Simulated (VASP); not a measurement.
# GdAlCu4 (P-6m2) in VASP: single point with PBEsol+U

Aim: the single point of GdAlCu4 with PBEsol+U.

Program: VASP 6.6.1. These are calculated values, not measurements. Logs are shortened: lines on timing, memory, paths and dates and some standing lists are left out, and cuts for length are marked.

### Step 1. The cell of the first run

Symmetry: P-6m2, No. 187, hexagonal system. Conventional cell: a = 4.937 Å, b = 4.937 Å, c = 3.856 Å, α = 90.00°, β = 90.00°, γ = 120.00°. Gd (site symmetry -6m2) has 15 Cu at 2.85 to 3.13 Å and 3 Al at 2.85 Å and 2 Gd at 3.86 Å within 3.9 Å. Al (site symmetry -6m2) has 9 Cu at 2.40 to 2.85 Å and 3 Gd at 2.85 Å within 3.2 Å. Within 3.2 Å of Cu (site symmetry -6m2) lie 6 Cu at 2.39 Å and 3 Gd at 2.85 Å and 3 Al at 2.85 Å. Cu (site symmetry mm2) has 6 Cu at 2.39 to 2.48 Å and 2 Al at 2.40 Å and 4 Gd at 3.13 Å within 3.2 Å.

### Step 2. Single point, PBEsol+U, collinear spin, ferromagnetic start

INCAR reads:

```
SYSTEM = GdAlCu4
PREC     = Accurate       ! precision mode
ENCUT    = 520            ! plane-wave cutoff, eV
EDIFF    = 1E-6           ! SCF threshold, eV
ISMEAR   = -1             ! smearing method
SIGMA    = 0.15           ! smearing width, eV
LREAL    = .FALSE.        ! projectors in reciprocal space
LASPH    = .TRUE.         ! aspherical terms in the spheres
NELM     = 150            ! most SCF steps
ALGO     = Normal         ! electronic algorithm
ISIF     = 2              ! what is computed and relaxed
LWAVE    = .FALSE.        ! write WAVECAR
LCHARG   = .TRUE.         ! write CHGCAR
ISPIN    = 2              ! spin polarisation
MAGMOM   = 7.8 0.01 0.02 0.02 0.02 0.02 ! initial moments
LORBIT   = 11             ! projections on sites
LMAXMIX  = 6              ! l up to which the mixer works
LDAU     = .TRUE.         ! DFT+U
LDAUTYPE = 2            
LDAUL    = 3 -1 -1        ! shell
LDAUU    = 6 0 0          ! U, eV
LDAUJ    = 0 0 0        
LDAUPRINT= 1            
GGA      = PS             ! functional
LELF     = .TRUE.         ! ELF
LVHAR    = .TRUE.       
NBANDS   = 46             ! bands
```

KPOINTS reads:

```
regular mesh
0
G
  8 8 8
  0 0 0
```

POSCAR reads:

```
GdAlCu4
1.0
    4.9369890500      0.0000000000      0.0000000000
   -2.4684945200      4.2755579300      0.0000000000
    0.0000000000      0.0000000000      3.8560734200
Gd Al Cu
1 1 4
Direct
    0.3333333300      0.6666666700      0.0000000000
    0.0000000000      0.0000000000      0.0000000000
    0.6666666700      0.3333333300      0.0000000000
    0.8323067500      0.1676932500      0.5000000000
    0.8323067500      0.6646135100      0.5000000000
    0.3353864900      0.1676932500      0.5000000000
```

Potentials or basis: VASP PAW PBE potentials, release 64 (Gd, Al, Cu).

The run is started by

```
> cat potpaw_PBE.64/Gd/POTCAR potpaw_PBE.64/Al/POTCAR potpaw_PBE.64/Cu/POTCAR > POTCAR
> mpirun -np 1 vasp_std > vasp.out
```

OUTCAR:

```text
SYSTEM = GdAlCu4
   PREC = Accurate
   ENCUT = 520
   EDIFF = 1E-6
   ISMEAR = -1
   LREAL = .FALSE.
   LASPH = .TRUE.
   NELM = 150
   ISIF = 2
   ISPIN = 2
   LORBIT = 11
   GGA = PS

 ion  position               nearest neighbor table
   1  0.333  0.667  0.000-   3 2.85   2 2.85   3 2.85   2 2.85   2 2.85   3 2.85   6 3.13   6 3.13
                             6 3.13   6 3.13   4 3.13   4 3.13   4 3.13   4 3.13   5 3.13   5 3.13
   2  0.000  0.000  0.000-   5 2.40   5 2.40   6 2.40   6 2.40   4 2.40   4 2.40   1 2.85   3 2.85
                             1 2.85   3 2.85   3 2.85   1 2.85
   3  0.667  0.333  0.000-   4 2.39   4 2.39   5 2.39   5 2.39   6 2.39   6 2.39   1 2.85   2 2.85
                             1 2.85   2 2.85   2 2.85   1 2.85
   4  0.832  0.168  0.500-   3 2.39   3 2.39   2 2.40   2 2.40   5 2.45   6 2.45   5 2.48   6 2.48
                             1 3.13   1 3.13   1 3.13   1 3.13
   5  0.832  0.665  0.500-   3 2.39   3 2.39   2 2.40   2 2.40   4 2.45   6 2.45   4 2.48   6 2.48
                             1 3.13   1 3.13   1 3.13   1 3.13
   6  0.335  0.168  0.500-   3 2.39   3 2.39   2 2.40   2 2.40   5 2.45   4 2.45   5 2.48   4 2.48
                             1 3.13   1 3.13   1 3.13   1 3.13

  LATTYP: Found a hexagonal cell.
 ALAT       =     4.9369890500
 C/A-ratio  =     0.7810577218

  Lattice vectors:

 A1 = (   4.9369890500,   0.0000000000,   0.0000000000)
 A2 = (  -2.4684945200,   4.2755579300,   0.0000000000)
 A3 = (   0.0000000000,   0.0000000000,   3.8560734200)

Analysis of symmetry for initial positions (statically):
=====================================================================
 Subroutine PRICEL returns:
 Original cell was already a primitive cell.

 Routine SETGRP: Setting up the symmetry group for a
 hexagonal supercell.

 Subroutine GETGRP returns: Found 12 space group operations
 (whereof 12 operations were pure point group operations)
 out of a pool of 24 trial point group operations.

The static configuration has the point symmetry D_3h.

Analysis of symmetry for dynamics (positions and initial velocities):
=====================================================================
 Subroutine PRICEL returns:
 Original cell was already a primitive cell.

 Routine SETGRP: Setting up the symmetry group for a
 hexagonal supercell.

 Subroutine GETGRP returns: Found 12 space group operations
 (whereof 12 operations were pure point group operations)
 out of a pool of 24 trial point group operations.

The dynamic configuration has the point symmetry D_3h.

Analysis of structural, dynamic, and magnetic symmetry:
=====================================================================
 Subroutine PRICEL returns:
 Original cell was already a primitive cell.

 Routine SETGRP: Setting up the symmetry group for a
 hexagonal supercell.

 Subroutine GETGRP returns: Found 12 space group operations
 (whereof 12 operations were pure point group operations)
 out of a pool of 24 trial point group operations.

The overall configuration has the point symmetry D_3h.

 Subroutine INISYM returns: Found 12 space group operations
 (whereof 12 operations are pure point group operations),
 and found     1 'primitive' translations

----------------------------------------------------------------------------------------

                                     Primitive cell

  volume of cell :      81.3955

[... 125 lines left out ...]
   GGA     = PS    functional components
   LHFCALC =     F    Hartree Fock is set to
   AEXX    =    0.0000 exact exchange contribution
   IVDW    =     0    specifies the selected vdW correction
   LEPSILON=     F    determine dielectric tensor
   LRPA    =     F    only Hartree local field effects (RPA)
 spin polarized calculation
  energy-cutoff  :      520.00
  volume of cell :       81.40
 maximum number of plane-waves:      2209
 NGX is ok and might be reduce to    40
   NGX = 19   NGY = 19   NGZ = 15

atom =   1  type =  1  l = 3

 onsite density matrix

spin component  1

  0.9883  0.0000 -0.0000  0.0000 -0.0000 -0.0000 -0.0000
  0.0000  0.9899  0.0000 -0.0000  0.0000 -0.0000 -0.0000
 -0.0000  0.0000  0.9897  0.0000  0.0000  0.0000  0.0000
  0.0000 -0.0000  0.0000  0.9900  0.0000 -0.0000  0.0000
 -0.0000  0.0000  0.0000  0.0000  0.9897  0.0000 -0.0000
 -0.0000 -0.0000  0.0000 -0.0000  0.0000  0.9899  0.0000
 -0.0000 -0.0000  0.0000  0.0000 -0.0000  0.0000  0.9904

spin component  2

  0.0038  0.0000 -0.0000 -0.0000 -0.0000 -0.0000 -0.0000
  0.0000  0.0034  0.0000 -0.0000  0.0000 -0.0000 -0.0000
 -0.0000  0.0000  0.0029  0.0000  0.0000 -0.0000  0.0000
 -0.0000 -0.0000  0.0000  0.0028  0.0000 -0.0000  0.0000
 -0.0000  0.0000  0.0000  0.0000  0.0029  0.0000 -0.0000
 -0.0000 -0.0000 -0.0000 -0.0000  0.0000  0.0034  0.0000
 -0.0000 -0.0000  0.0000  0.0000 -0.0000  0.0000  0.0056

 occupancies and eigenvectors

  o =  0.0028  v =  0.0000  0.0000  0.0000  0.0000  0.0000  0.0000  0.0000 -0.0000  0.0000  0.0000  1.0000 -0.0000  0.0000 -0.0000      0.0000  0.0000  0.0000  0.0000  0.0000  0.0000  0.0000  0.0000  0.0000  0.0000  0.0000  0.0000  0.0000  0.0000
  o =  0.0029  v =  0.0000  0.0000  0.0000  0.0000  0.0000  0.0000  0.0000  0.0000 -0.0000  0.9330 -0.0000 -0.3600  0.0000 -0.0000      0.0000  0.0000  0.0000  0.0000  0.0000  0.0000  0.0000  0.0000  0.0000  0.0000  0.0000  0.0000  0.0000  0.0000
  o =  0.0029  v =  0.0000  0.0000  0.0000  0.0000  0.0000  0.0000  0.0000  0.0000  0.0000  0.3600  0.0000  0.9330 -0.0000  0.0000      0.0000  0.0000  0.0000  0.0000  0.0000  0.0000  0.0000  0.0000  0.0000  0.0000  0.0000  0.0000  0.0000  0.0000
  o =  0.0034  v =  0.0000  0.0000  0.0000  0.0000  0.0000  0.0000  0.0000  0.0000 -0.9935 -0.0000  0.0000  0.0000 -0.1141 -0.0000      0.0000  0.0000  0.0000  0.0000  0.0000  0.0000  0.0000  0.0000  0.0000  0.0000  0.0000  0.0000  0.0000  0.0000
  o =  0.0034  v =  0.0000  0.0000  0.0000  0.0000  0.0000  0.0000  0.0000  0.0000 -0.1141 -0.0000 -0.0000  0.0000  0.9935 -0.0000      0.0000  0.0000  0.0000  0.0000  0.0000  0.0000  0.0000  0.0000  0.0000  0.0000  0.0000  0.0000  0.0000  0.0000
  o =  0.0038  v =  0.0000  0.0000  0.0000  0.0000  0.0000  0.0000  0.0000 -1.0000 -0.0000  0.0000  0.0000  0.0000  0.0000 -0.0000      0.0000  0.0000  0.0000  0.0000  0.0000  0.0000  0.0000  0.0000  0.0000  0.0000  0.0000  0.0000  0.0000  0.0000
  o =  0.0056  v =  0.0000  0.0000  0.0000  0.0000  0.0000  0.0000  0.0000  0.0000  0.0000 -0.0000  0.0000  0.0000 -0.0000 -1.0000      0.0000  0.0000  0.0000  0.0000  0.0000  0.0000  0.0000  0.0000  0.0000  0.0000  0.0000  0.0000  0.0000  0.0000
  o =  0.9883  v =  1.0000 -0.0000  0.0000 -0.0000  0.0000  0.0000  0.0000  0.0000  0.0000  0.0000  0.0000  0.0000  0.0000  0.0000      0.0000  0.0000  0.0000  0.0000  0.0000  0.0000  0.0000  0.0000  0.0000  0.0000  0.0000  0.0000  0.0000  0.0000
  o =  0.9897  v = -0.0000 -0.0000  0.9328  0.0000 -0.3604 -0.0000 -0.0000  0.0000  0.0000  0.0000  0.0000  0.0000  0.0000  0.0000      0.0000  0.0000  0.0000  0.0000  0.0000  0.0000  0.0000  0.0000  0.0000  0.0000  0.0000  0.0000  0.0000  0.0000
  o =  0.9897  v = -0.0000 -0.0000  0.3604 -0.0000  0.9328 -0.0000  0.0000  0.0000  0.0000  0.0000  0.0000  0.0000  0.0000  0.0000      0.0000  0.0000  0.0000  0.0000  0.0000  0.0000  0.0000  0.0000  0.0000  0.0000  0.0000  0.0000  0.0000  0.0000
  o =  0.9899  v =  0.0000 -0.6603 -0.0000 -0.0000 -0.0000 -0.7510  0.0000  0.0000  0.0000  0.0000  0.0000  0.0000  0.0000  0.0000      0.0000  0.0000  0.0000  0.0000  0.0000  0.0000  0.0000  0.0000  0.0000  0.0000  0.0000  0.0000  0.0000  0.0000
  o =  0.9899  v = -0.0000 -0.7510 -0.0000 -0.0000 -0.0000  0.6603  0.0000  0.0000  0.0000  0.0000  0.0000  0.0000  0.0000  0.0000      0.0000  0.0000  0.0000  0.0000  0.0000  0.0000  0.0000  0.0000  0.0000  0.0000  0.0000  0.0000  0.0000  0.0000
  o =  0.9900  v = -0.0000 -0.0000 -0.0000  1.0000  0.0000 -0.0000  0.0000  0.0000  0.0000  0.0000  0.0000  0.0000  0.0000  0.0000      0.0000  0.0000  0.0000  0.0000  0.0000  0.0000  0.0000  0.0000  0.0000  0.0000  0.0000  0.0000  0.0000  0.0000
  o =  0.9904  v =  0.0000 -0.0000 -0.0000  0.0000  0.0000 -0.0000 -1.0000  0.0000  0.0000  0.0000  0.0000  0.0000  0.0000  0.0000      0.0000  0.0000  0.0000  0.0000  0.0000  0.0000  0.0000  0.0000  0.0000  0.0000  0.0000  0.0000  0.0000  0.0000

 number of electron      64.9999990 magnetization       7.4466469

 Free energy of the ion-electron system (eV)
  ---------------------------------------------------
  ext. energy  EPLUGINS =         0.00000000
  ---------------------------------------------------
  free energy    TOTEN  =       -34.08230506 eV

  energy without entropy =      -33.84894870  energy(sigma->0) =      -33.96562688

 E-fermi :   7.5499     XC(G=0): -12.4399

 val. band max:        7.5424164721   @ k =   0.1250   0.1250   0.0000
 cond. band min:       7.5628442817   @ k =   0.3750   0.2500   0.1250
 fundamental gap:      0.0204278096
 Fermi energy:         7.5498620471

 spin component 1

 k-point     1 :       0.0000    0.0000    0.0000
  band No.  band energies     occupation
      1     -37.3334      1.00000
      2     -14.8530      1.00000
      3     -14.8530      1.00000
      4     -14.6086      1.00000
      5      -2.2843      1.00000
      6       0.0894      1.00000
[... 2249 lines left out ...]
     43      14.5873      0.00000
     44      14.7366      0.00000

 [... further k-points ...]

 [bands above 44 left out]

------------------------ aborting loop because EDIFF is reached ----------------------------------------

  FORCE on cell =-STRESS in cart. coord.  units (eV):
  Direction    XX          YY          ZZ          XY          YZ          ZX
  --------------------------------------------------------------------------------------
  -------------------------------------------------------------------------------------
  Total        8.1471568      8.1471568      8.9724167      0.0000000     -0.0000000      0.0000000
  in kB      160.3675173    160.3675169    176.6118183      0.0000002     -0.0000000      0.0000000
  external PRESSURE =     165.7822842 kB  Pullay stress =       0.0000000 kB

 VOLUME and BASIS-vectors are now :
 -----------------------------------------------------------------------------
  energy-cutoff  :      520.00
  volume of cell :       81.40
      direct lattice vectors                 reciprocal lattice vectors
     4.936989050  0.000000000  0.000000000     0.202552606  0.116943802  0.000000000
    -2.468494520  4.275557930  0.000000000     0.000000000  0.233887604  0.000000000
     0.000000000  0.000000000  3.856073420     0.000000000  0.000000000  0.259331162

 POSITION                                       TOTAL-FORCE (eV/Angst)
 -----------------------------------------------------------------------------------
     -0.00000      2.85037      0.00000        -0.000000      0.000000     -0.000000
      0.00000      0.00000      0.00000        -0.000000      0.000000     -0.000000
      2.46849      1.42519      0.00000        -0.000000      0.000000     -0.000000
      3.69514      0.71698      1.92804         0.009044     -0.005222      0.000000
      2.46849      2.84159      1.92804         0.000000      0.010444     -0.000000
      1.24185      0.71698      1.92804        -0.009044     -0.005222      0.000000
 -----------------------------------------------------------------------------------
    total drift:                                0.000060     -0.000035      0.000000

  FREE ENERGIE OF THE ION-ELECTRON SYSTEM (eV)
  ---------------------------------------------------
  free  energy   TOTEN  =       -34.0823050640 eV

  energy  without entropy=      -33.8489486996  energy(sigma->0) =      -33.96562688

 total charge

# of ion       s       p       d       f       tot
--------------------------------------------------
    1        2.048   5.606   0.646   6.946  15.246
    2        0.447   0.448   0.000   0.000   0.895
    3        0.540   0.494   9.145   0.000  10.179
    4        0.526   0.510   9.140   0.000  10.176
    5        0.526   0.510   9.140   0.000  10.176
    6        0.526   0.510   9.140   0.000  10.176
--------------------------------------------------
tot          4.611   8.080  37.212   6.946  56.850

 magnetization (x)

# of ion       s       p       d       f       tot
--------------------------------------------------
    1        0.001  -0.067   0.132   6.898   6.964
    2       -0.002   0.004   0.000   0.000   0.002
    3       -0.003   0.003   0.015   0.000   0.015
    4       -0.003   0.011   0.010   0.000   0.018
    5       -0.003   0.011   0.010   0.000   0.018
    6       -0.003   0.011   0.010   0.000   0.018
--------------------------------------------------
tot         -0.014  -0.025   0.177   6.898   7.037
```

Run time: 12 min. Hardware: 1 thread of Intel Xeon Platinum 8259CL at 2.50GHz (Skylake/Cascade Lake), shared host; peak memory 0.46 GiB.

Results:

- Free energy: -34.0823 eV
- Pressure: 16.6 GPa
- Largest force: 0.010 eV/Å
- Net moment: 7.45 μB per cell
- Site moments: Gd +6.96; Al +0.00; Cu +0.01, +0.02 (each value once) μB
- Valence electrons inside the program's atomic spheres: Gd 15.25; Al 0.90; Cu 10.18

Forces on the atoms (eV/Å):
```
Gd   0.000  0.000  0.000
Al   0.000  0.000  0.000
Cu   0.000  0.000  0.000
Cu   0.009 -0.005  0.000
Cu   0.000  0.010  0.000
Cu  -0.009 -0.005  0.000
```

Eigenvalues of the final occupation matrices:
```csv
site,spin,trace,eigenvalues
site 1 f,1,6.93,0.99 0.99 0.99 0.99 0.99 0.99 0.99
site 1 f,2,0.02,0.00 0.00 0.00 0.00 0.00 0.00 0.01
```

Caveat: the cell stands under pressure; the PAW data sets were made with another functional, which shifts forces and pressure a little; spin-orbit coupling is left out, which moves the levels of the heavy elements. The state reached can hang on the start; a lower one may exist.
